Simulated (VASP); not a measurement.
Wanted: the native input for a VASP 6.6.1 run.

```
Task                   : md scan
Functional             : PBEsol
Potentials or basis    : VASP PAW PBE potentials, release 64 (Na_pv, H)
Cutoff                 : 390 eV
k mesh                 : 8 × 8 × 8
Occupations            : gaussian, width 0.03 eV
Spin                   : no spin polarisation
Mode name              : optical mode at Gamma along [111]
Step ang               : 0.01
Start ang              : -0.04
Mode mass amu          : 0.96566
Ladder                 : scan
Ladder role            : tight
Further INCAR settings : ALGO = Normal; EDIFF = 1e-08; ISYM = 0; IBRION = 0; POTIM = 1; NSW = 9
```

The structure of NaH lies in POSCAR:

```
NaH
1.0
    2.9551240000      0.0000000000      0.0000000000
    0.0000000000      2.9551240000      0.0000000000
    0.0000000000      0.0000000000      2.9551240000
Na H
1 1
Direct
   -0.0003282565     -0.0003282565     -0.0003282565
    0.5074866477      0.5074866477      0.5074866477

    0.0002425097   0.0002425097   0.0002425097
   -0.0055309930  -0.0055309930  -0.0055309930
```

The cell comes from a database or a generator and needn't be the stable form of this composition.

One way to write it, as run:

INCAR

```
SYSTEM = NaH
GGA = PS ; PREC = Accurate
ENCUT = 390 ; EDIFF = 1E-8
ALGO = Normal ; LREAL = .FALSE.
LASPH = .TRUE. ; ISMEAR = 0
SIGMA = 0.03 ; ISYM = 0
LWAVE = .FALSE. ; LCHARG = .FALSE.
IBRION = 0 ; SMASS = -2
POTIM = 1 ; NSW = 9
NELMIN = 4 ; KPAR = 2
```

KPOINTS

```
Automatic mesh
0
Gamma
  8 8 8
  0 0 0
```

Potentials or basis: VASP PAW PBE potentials, release 64 (Na_pv, H).

Command:

```bash
$ cat potpaw_PBE.64/Na_pv/POTCAR potpaw_PBE.64/H/POTCAR > POTCAR
$ mpirun -np 2 vasp_std > vasp.out
```

Wall time 78 s on 2 MPI ranks on AMD EPYC 7R43 64-Core Processor (Zen 3) (shared host), peak memory 0.14 GiB a rank.
